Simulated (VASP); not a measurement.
Wanted: the native input for a VASP 6.6.1 run.

```yaml
Task: single point
Functional: PBE
Potentials_or_basis: VASP PAW PBE potentials, release 64 (Hf_pv, Nd)
Cutoff: 520 eV
k_mesh: 6 × 6 × 6
Occupations: fermi-dirac, width 0.05 eV
Spin: collinear spin, ferromagnetic start
Starting_moments: "[0.0, 3.0, 3.0, 3.0] μB"
Further_INCAR_settings: ALGO = Normal; EDIFF = 1e-07; NBANDS = 38
```

The structure of Nd3Hf lies in POSCAR:

```
Nd3Hf
1.0
    5.0005290000      0.0000000000      0.0000000000
    0.0000000000      5.0005290000      0.0000000000
    0.0000000000      0.0000000000      5.0005290000
Hf Nd
1 3
Direct
    0.0000000000      0.0000000000      0.0000000000
    0.5000000000      0.5000000000      0.0000000000
    0.5000000000      0.0000000000      0.5000000000
    0.0000000000      0.5000000000      0.5000000000
```

The cell comes from a database or a generator and needn't be the stable form of this composition.

These files were run (other wordings do the same):

INCAR

```
ALGO     = Normal         # electronic algorithm
EDIFF    = 1E-7           # SCF threshold, eV
ENCUT    = 520            # plane-wave cutoff, eV
GGA      = PE             # functional
ISIF     = 2              # what is computed and relaxed
ISMEAR   = -1             # smearing method
ISPIN    = 2              # spin polarisation
LASPH    = T              # aspherical terms in the spheres
LCHARG   = T              # write CHGCAR
LELF     = T              # ELF
LMAXMIX  = 6              # l up to which the mixer works
LORBIT   = 11             # projections on sites
LREAL    = F              # projectors in reciprocal space
LVHAR    = T            
LWAVE    = F              # write WAVECAR
MAGMOM   = 0 3 3 3        # initial moments
NBANDS   = 38             # bands
NELM     = 120            # most SCF steps
PREC     = Accurate       # precision mode
SIGMA    = 0.05           # smearing width, eV
```

KPOINTS

```
k-points
0
Gamma
  6 6 6
```

Potentials or basis: VASP PAW PBE potentials, release 64 (Hf_pv, Nd).

Run with:

```bash
$ cat potpaw_PBE.64/Hf_pv/POTCAR potpaw_PBE.64/Nd/POTCAR > POTCAR
$ mpirun -np 1 vasp_std > vasp.out
```

Results of the run:

```yaml
Pressure: -1.8 GPa
Band_gap_on_the_k_mesh: none (metal or under the smearing width)
Net_moment: 12.02 μB per cell
Site_moments: Hf +0.29; Nd +3.24 μB
Valence_electrons_inside_the_program's_atomic_spheres: Hf 8.02; Nd 11.20
```

Caveat: the magnetic or orbital state may not be the lowest; without U or exact exchange the f levels are misplaced, which can close gaps and shift moments and volumes.

Run time: 7.6 min on 1 thread of Intel(R) Xeon(R) 6975P-C (Granite Rapids), on a shared host, peak memory 0.4 GiB.
